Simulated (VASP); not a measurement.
# RbB6H6 (Fm-3) in VASP: single point with PBE

Aim: the single point of RbB6H6 with PBE.

Everything below comes from runs of VASP 6.6.1. Logs are shortened: lines on timing, memory, paths and dates and some standing lists are left out, and cuts for length are marked.

### Step 1. Starting point

Symmetry: Fm-3, No. 202, cubic system. Conventional cell: a = 10.850 Å, b = 10.850 Å, c = 10.850 Å, α = 90.00°, β = 90.00°, γ = 90.00°. Rb (site symmetry 23) has 12 H at 2.98 Å as nearest neighbours. B (site symmetry m) has 1 H at 1.20 Å as nearest neighbours. H (site symmetry m) is surrounded by 1 B at 1.20 Å.

### Step 2. Single point, PBE

INCAR reads:

```
SYSTEM = RbB6H6
  PREC = Accurate
  ENCUT = 520
  EDIFF = 1E-6
  ISMEAR = -1
  SIGMA = 0.05
  LREAL = Auto
  LASPH = .True.
  NELM = 60
  ALGO = Fast
  ISIF = 2
  LWAVE = .False.
  LCHARG = .False.
  GGA = PE
  NBANDS = 52
```

KPOINTS reads:

```
Automatic mesh
0
Gamma
  5 5 5
  0 0 0
```

POSCAR reads:

```
RbB6H6
1.0
    0.0000000000      5.4250000000      5.4250000000
    5.4250000000      0.0000000000      5.4250000000
    5.4250000000      5.4250000000      0.0000000000
Rb B H
2 12 12
Direct
    0.2500000000      0.2500000000      0.2500000000
    0.7500000000      0.7500000000      0.7500000000
    0.2143081445      0.9489394063      0.0510605937
    0.9489394063      0.2143081445      0.7856918555
    0.7856918555      0.0510605937      0.9489394063
    0.0510605937      0.7856918555      0.2143081445
    0.0510605937      0.2143081445      0.9489394063
    0.7856918555      0.9489394063      0.2143081445
    0.9489394063      0.7856918555      0.0510605937
    0.2143081445      0.0510605937      0.7856918555
    0.9489394063      0.0510605937      0.2143081445
    0.2143081445      0.7856918555      0.9489394063
    0.0510605937      0.9489394063      0.7856918555
    0.7856918555      0.2143081445      0.0510605937
    0.3665032817      0.9110880548      0.0889119452
    0.9110880548      0.3665032817      0.6334967183
    0.6334967183      0.0889119452      0.9110880548
    0.0889119452      0.6334967183      0.3665032817
    0.0889119452      0.3665032817      0.9110880548
    0.6334967183      0.9110880548      0.3665032817
    0.9110880548      0.6334967183      0.0889119452
    0.3665032817      0.0889119452      0.6334967183
    0.9110880548      0.0889119452      0.3665032817
    0.3665032817      0.6334967183      0.9110880548
    0.0889119452      0.9110880548      0.6334967183
    0.6334967183      0.3665032817      0.0889119452
```

Potentials or basis: VASP PAW PBE potentials, release 64 (Rb_sv, B, H).

On the command line:

```console
cat potpaw_PBE.64/Rb_sv/POTCAR potpaw_PBE.64/B/POTCAR potpaw_PBE.64/H/POTCAR > POTCAR
mpirun -np 1 vasp_std > vasp.out
```

OUTCAR:

```text
SYSTEM = RbB6H6
   PREC = Accurate
   ENCUT = 520
   EDIFF = 1E-6
   ISMEAR = -1
   LREAL = Auto
   LASPH = .True.
   NELM = 60
   ISIF = 2
   GGA = PE

 ion  position               nearest neighbor table
   1  0.250  0.250  0.250-  15 2.98  16 2.98  17 2.98  18 2.98  24 2.98  25 2.98  26 2.98  22 2.98
                            23 2.98  19 2.98  20 2.98  21 2.98   5 3.51   8 3.51  14 3.51   6 3.51
   2  0.750  0.750  0.750-  15 2.98  16 2.98  17 2.98  18 2.98  23 2.98  24 2.98  26 2.98  22 2.98
                            19 2.98  20 2.98  25 2.98  21 2.98   5 3.51   9 3.51  13 3.51   6 3.51
   3  0.214  0.949  0.051-  15 1.20   6 1.77  10 1.78  11 1.78   7 1.78  12 1.78   2 3.51   1 3.51

   4  0.949  0.214  0.786-  16 1.20   5 1.77  14 1.78  13 1.78  10 1.78   7 1.78   2 3.51   1 3.51

   5  0.786  0.051  0.949-  17 1.20   4 1.77   8 1.78  13 1.78   9 1.78  14 1.78   2 3.51   1 3.51

   6  0.051  0.786  0.214-  18 1.20   3 1.77  12 1.78  11 1.78   8 1.78   9 1.78   2 3.51   1 3.51

   7  0.051  0.214  0.949-  19 1.20  10 1.77  14 1.78   3 1.78  11 1.78   4 1.78   2 3.51   1 3.51

   8  0.786  0.949  0.214-  20 1.20   9 1.77  14 1.78   5 1.78   6 1.78  11 1.78   2 3.51   1 3.51
[... 13 lines left out ...]
  15  0.367  0.911  0.089-   3 1.20   2 2.98   1 2.98
  16  0.911  0.367  0.633-   4 1.20   2 2.98   1 2.98
  17  0.633  0.089  0.911-   5 1.20   2 2.98   1 2.98
  18  0.089  0.633  0.367-   6 1.20   2 2.98   1 2.98
  19  0.089  0.367  0.911-   7 1.20   2 2.98   1 2.98
  20  0.633  0.911  0.367-   8 1.20   2 2.98   1 2.98
  21  0.911  0.633  0.089-   9 1.20   2 2.98   1 2.98
  22  0.367  0.089  0.633-  10 1.20   2 2.98   1 2.98
  23  0.911  0.089  0.367-  11 1.20   2 2.98   1 2.98
  24  0.367  0.633  0.911-  12 1.20   2 2.98   1 2.98
  25  0.089  0.911  0.633-  13 1.20   1 2.98   2 2.98
  26  0.633  0.367  0.089-  14 1.20   2 2.98   1 2.98

  LATTYP: Found a face centered cubic cell.
 ALAT       =    10.8500000000

  Lattice vectors:

 A1 = (   0.0000000000,   5.4250000000,   5.4250000000)
 A2 = (   5.4250000000,   0.0000000000,   5.4250000000)
 A3 = (   5.4250000000,   5.4250000000,   0.0000000000)

Analysis of symmetry for initial positions (statically):
=====================================================================
 Subroutine PRICEL returns:
 Original cell was already a primitive cell.

 Routine SETGRP: Setting up the symmetry group for a
 face centered cubic supercell.

 Subroutine GETGRP returns: Found 24 space group operations
 (whereof 24 operations were pure point group operations)
 out of a pool of 48 trial point group operations.

The static configuration has the point symmetry T_h .

Analysis of symmetry for dynamics (positions and initial velocities):
=====================================================================
 Subroutine PRICEL returns:
 Original cell was already a primitive cell.

 Routine SETGRP: Setting up the symmetry group for a
 face centered cubic supercell.

 Subroutine GETGRP returns: Found 24 space group operations
 (whereof 24 operations were pure point group operations)
 out of a pool of 48 trial point group operations.

The dynamic configuration has the point symmetry T_h .

 Subroutine INISYM returns: Found 24 space group operations
 (whereof 24 operations are pure point group operations),
 and found     1 'primitive' translations

----------------------------------------------------------------------------------------

                                     Primitive cell

  volume of cell :     319.3223

  direct lattice vectors                    reciprocal lattice vectors
     0.000000000  5.425000000  5.425000000    -0.092165899  0.092165899  0.092165899
     5.425000000  0.000000000  5.425000000     0.092165899 -0.092165899  0.092165899
     5.425000000  5.425000000  0.000000000     0.092165899  0.092165899 -0.092165899

  length of vectors
     7.672108576  7.672108576  7.672108576     0.159636019  0.159636019  0.159636019

  position of ions in fractional coordinates (direct lattice)
     0.250000000  0.250000000  0.250000000
     0.750000000  0.750000000  0.750000000
     0.214308145  0.948939406  0.051060594
     0.948939406  0.214308145  0.785691855
     0.785691855  0.051060594  0.948939406
     0.051060594  0.785691855  0.214308145
[... 18 lines left out ...]
     0.088911945  0.911088055  0.633496718
     0.633496718  0.366503282  0.088911945

  ion indices of the primitive-cell ions
   primitive index   ion index
                 1           1
                 2           2
                 3           3
                 4           4
                 5           5
                 6           6
[... 18 lines left out ...]
                25          25
                26          26

----------------------------------------------------------------------------------------

 KPOINTS: Automatic mesh

Automatic generation of k-mesh.
 Grid dimensions read from file:
 generate k-points for:    5    5    5

 Generating k-lattice:

  Cartesian coordinates                     Fractional coordinates (reciprocal lattice)
    -0.018433180  0.018433180  0.018433180     0.200000000  0.000000000  0.000000000
     0.018433180 -0.018433180  0.018433180     0.000000000  0.200000000  0.000000000
     0.018433180  0.018433180 -0.018433180     0.000000000  0.000000000  0.200000000

  Length of vectors
     0.031927204  0.031927204  0.031927204

  Shift w.r.t. Gamma in fractional coordinates (k-lattice)
     0.000000000  0.000000000  0.000000000

 Subroutine IBZKPT returns following result:
 ===========================================

 Found     11 irreducible k-points:

 Following reciprocal coordinates:
            Coordinates               Weight
  0.000000  0.000000  0.000000      1.000000
  0.200000  0.000000  0.000000      8.000000
  0.400000  0.000000  0.000000      8.000000
  0.200000  0.200000  0.000000      6.000000
  0.400000  0.200000  0.000000     24.000000
 -0.400000  0.200000  0.000000     24.000000
 -0.200000  0.200000  0.000000     12.000000
  0.400000  0.400000  0.000000      6.000000
 -0.400000  0.400000  0.000000     12.000000
 -0.400000  0.400000  0.200000     12.000000
  0.400000  0.200000 -0.200000     12.000000
   k-points           NKPTS =     11   k-points in BZ     NKDIM =     11   number of bands    NBANDS=     52
   number of dos      NEDOS =    301   number of ions     NIONS =     26
   total plane-waves  NPLWV = 216000
   dimension x,y,z NGX =    60 NGY =   60 NGZ =   60
   dimension x,y,z NGXF=   120 NGYF=  120 NGZF=  120
   ions per type =               2  12  12
   NGX,Y,Z   is equivalent  to a cutoff of  13.00, 13.00, 13.00 a.u.
   NGXF,Y,Z  is equivalent  to a cutoff of  26.00, 26.00, 26.00 a.u.
 SYSTEM =  RbB6H6
   PREC   = accura    normal or accurate (medium, high low for compatibility)
   ISTART =      0    job   : 0-new  1-cont  2-samecut
   ICHARG =      2    charge: 1-file 2-atom 10-const
   ISPIN  =      1    spin polarized calculation?
   LNONCOLLINEAR =      F non collinear calculations
   LSORBIT =      F    spin-orbit coupling
   LASPH  =      T    aspherical Exc in radial PAW
   ENCUT  =  520.0 eV  38.22 Ry    6.18 a.u.  14.27 14.27 14.27*2*pi/ulx,y,z
   NELM   =     60;   NELMIN=  2; NELMDL= -5     # of ELM steps
   EDIFF  = 0.1E-05   stopping-criterion for ELM
   LREAL  =      T    real-space projection
   EDIFFG = 0.1E-04   stopping-criterion for IOM
   NSW    =      0    number of steps for IOM
   IBRION =     -1    ionic relax: 0-MD 1-quasi-New 2-CG
   NFREE  =      0    steps in history (QN), initial steepest desc. (CG)
   ISIF   =      2    stress and relaxation
   ISYM   =      2    0-nonsym 1-usesym 2-fastsym
   POTIM  = 0.5000    time-step for ionic-motion
   TEBEG  =    0.0;   TEEND  =   0.0 temperature during run
   PSTRESS=    0.0 pullay stress
   NELECT =      66.0000    total number of electrons
   NUPDOWN=      -1.0000    fix difference up-down
   EMIN   =  10.00;   EMAX   =-10.00  energy-range for DOS
   EFERMI =   0.00;   METHOD = LEGACY
   ISMEAR =    -1;   SIGMA  =   0.05  broadening in eV -4-tet -1-fermi 0-gaus
   EFERMI_NEDOS =   21; number of points for ismear=-14 and -15
   IALGO  =     68    algorithm
   IMIX   =      4    mixing-type and parameters
     AMIX     =   0.40;   BMIX     =  1.00
     AMIX_MAG =   1.60;   BMIX_MAG =  1.00
  volume/ion in A,a.u.               =      12.28        82.88
  Fermi-wavevector in a.u.,A,eV,Ry     =   0.967935  1.829133 12.747286  0.936899
  Thomas-Fermi vector in A             =   2.097863
   LORBIT       =      0    0 simple, 1 ext, 2 COOP (PROOUT), +10 PAW based schemes
   GGA     = PE    functional components
   LHFCALC =     F    Hartree Fock is set to
   AEXX    =    0.0000 exact exchange contribution
   IVDW    =     0    specifies the selected vdW correction
   LEPSILON=     F    determine dielectric tensor
   LRPA    =     F    only Hartree local field effects (RPA)
 non-spin polarized calculation
 RMM-DIIS sequential band-by-band and
  energy-cutoff  :      520.00
  volume of cell :      319.32
 maximum number of plane-waves:      8630
 NGX is ok and might be reduce to    60
   NGX = 29   NGY = 29   NGZ = 29

 number of electron      65.9999999 magnetization

 Free energy of the ion-electron system (eV)
  ---------------------------------------------------
  ext. energy  EPLUGINS =         0.00000000
  ---------------------------------------------------
  free energy    TOTEN  =      -132.93117550 eV

  energy without entropy =     -132.93117550  energy(sigma->0) =     -132.93117550

 E-fermi :  -1.3643     XC(G=0):  -7.3850

 val. band max:       -2.5854002708   @ k =  -0.4000   0.4000   0.0000
 cond. band min:       2.9826492295   @ k =   0.0000   0.0000   0.0000
 fundamental gap:      5.5680495003
 Fermi energy:        -1.3643478839

 k-point     1 :       0.0000    0.0000    0.0000
  band No.  band energies     occupation
      1     -26.6971      2.00000
      2     -26.6948      2.00000
      3     -14.8022      2.00000
      4     -11.1183      2.00000
      5     -11.1183      2.00000
      6     -11.1183      2.00000
[... 517 lines left out ...]
     44       6.1654      0.00000
     45       6.2833      0.00000
 [bands above 45 left out]

------------------------ aborting loop because EDIFF is reached ----------------------------------------

  FORCE on cell =-STRESS in cart. coord.  units (eV):
  Direction    XX          YY          ZZ          XY          YZ          ZX
  --------------------------------------------------------------------------------------
  -------------------------------------------------------------------------------------
  Total        0.9694171      0.9694171      0.9694171      0.0000000     -0.0000000     -0.0000000
  in kB        4.8639831      4.8639831      4.8639831      0.0000000     -0.0000000     -0.0000000
  external PRESSURE =       4.8639831 kB  Pullay stress =       0.0000000 kB

 VOLUME and BASIS-vectors are now :
 -----------------------------------------------------------------------------
  energy-cutoff  :      520.00
  volume of cell :      319.32
      direct lattice vectors                 reciprocal lattice vectors
     0.000000000  5.425000000  5.425000000    -0.092165899  0.092165899  0.092165899
     5.425000000  0.000000000  5.425000000     0.092165899 -0.092165899  0.092165899
     5.425000000  5.425000000  0.000000000     0.092165899  0.092165899 -0.092165899

 POSITION                                       TOTAL-FORCE (eV/Angst)
 -----------------------------------------------------------------------------------
      2.71250      2.71250      2.71250        -0.000000      0.000000     -0.000000
      8.13750      8.13750      8.13750        -0.000000      0.000000     -0.000000
      5.42500      1.43963      6.31062        -0.000000     -0.002339      0.009672
      5.42500      9.41037      6.31062        -0.000000      0.002339      0.009672
      5.42500      9.41037      4.53938        -0.000000      0.002339     -0.009672
      5.42500      1.43963      4.53938        -0.000000     -0.002339     -0.009672
[... 18 lines left out ...]
      8.37937      3.91907      5.42500        -0.005812     -0.000580     -0.000000
      2.47063      3.91907      5.42500         0.005812     -0.000580     -0.000000
 -----------------------------------------------------------------------------------
    total drift:                               -0.000000     -0.000000      0.000000

  FREE ENERGIE OF THE ION-ELECTRON SYSTEM (eV)
  ---------------------------------------------------
  free  energy   TOTEN  =      -132.9311755037 eV

  energy  without entropy=     -132.9311755036  energy(sigma->0) =     -132.93117550
```

Run time: 5.1 min. Hardware: 1 thread of Intel Xeon 6975P-C (Granite Rapids), shared host; peak memory 0.53 GiB.

Results:

```yaml
Free_energy: -132.9312 eV
Pressure: 0.5 GPa
Largest_force: 0.010 eV/Å
Band_gap_on_the_k_mesh: 5.57 eV, indirect (least direct gap 5.69 eV)
```

Forces on the atoms (eV/Å):
```
Rb   0.000  0.000  0.000
Rb   0.000  0.000  0.000
B    0.000 -0.002  0.010
B    0.000  0.002  0.010
B    0.000  0.002 -0.010
B    0.000 -0.002 -0.010
B    0.010  0.000 -0.002
B    0.010  0.000  0.002
B   -0.010  0.000  0.002
B   -0.010  0.000 -0.002
B   -0.002  0.010  0.000
B    0.002  0.010  0.000
B    0.002 -0.010  0.000
B   -0.002 -0.010  0.000
H    0.000  0.006  0.001
H    0.000 -0.006  0.001
H    0.000 -0.006 -0.001
H    0.000  0.006 -0.001
H    0.001  0.000  0.006
H    0.001  0.000 -0.006
H   -0.001  0.000 -0.006
H   -0.001  0.000  0.006
H    0.006  0.001  0.000
H   -0.006  0.001  0.000
H   -0.006 -0.001  0.000
H    0.006 -0.001  0.000
```

Levels at points of the mesh, in eV from the valence-band top:
| k point | band 29 | band 30 | band 31 | band 32 | band 33 | band 34 | band 35 | band 36 | band 37 | band 38 |
| --- | --- | --- | --- | --- | --- | --- | --- | --- | --- | --- |
| (0.00, 0.00, 0.00) | -0.42 | -0.29 | -0.12 | -0.12 | -0.12 | 5.57 | 6.88 | 6.97 | 6.97 | 6.97 |

Caveat: an odd mesh through Γ misses points on the zone boundary, where band edges often lie.
